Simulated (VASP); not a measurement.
A run of VASP 6.6.1 is set up as follows.

Contents of run.py:

```python
from ase.calculators.vasp import Vasp
from ase.dft.bandgap import bandgap
from ase.io import read

atoms = read('TiHg.xyz')
calc = Vasp(
    directory='calc',
    xc='pbesol',
    pp='PBE',
    setups='gw',
    prec='Accurate',
    encut=550,
    ediff=1e-06,
    ismear=0,
    sigma=0.02,
    lreal=False,
    lasph=True,
    nelm=60,
    algo='Fast',
    isif=2,
    lwave=False,
    lcharg=False,
    kpts=[9, 9, 7],
    gamma=True,
    nbands=23,
)
atoms.calc = calc

print('energy (eV):', atoms.get_potential_energy())
print('free energy (eV):', atoms.get_potential_energy(force_consistent=True))
print('forces (eV/A):')
print(atoms.get_forces())
print('stress (eV/A^3, Voigt):', atoms.get_stress())
print('Fermi level (eV):', calc.get_fermi_level())
gap, top, bottom = bandgap(calc)
print('band gap (eV):', gap, 'from (spin, k, band)', top, 'to', bottom)
```

TiHg.xyz

```xyz
2
Lattice="3.0090000000 0.0000000000 0.0000000000 0.0000000000 3.0090000000 0.0000000000 0.0000000000 0.0000000000 4.0410000000" Properties=species:S:1:pos:R:3 pbc="T T T"
Hg     0.0000000000      0.0000000000      0.0000000000
Ti     1.5045000000      1.5045000000      2.0205000000
```

Potentials or basis: VASP PAW PBE potentials, release 64 (Hg_sv_GW, Ti_sv_GW).

Run with:

```bash
$ python run.py
```

(1) Estimate the pressure.

(2) What does it give for the band gap on the k mesh?

Results:

(1) -3.5 GPa.

(2) none (metal or under the smearing width).

Caveat: the PAW data sets were made with another functional, which shifts forces and pressure a little.

Timing: the PBEsol single point behind this (2 atoms in its input) took 96 s (wall time) on one MPI rank of Intel Xeon Platinum 8488C (Sapphire Rapids). The host was shared with other jobs.
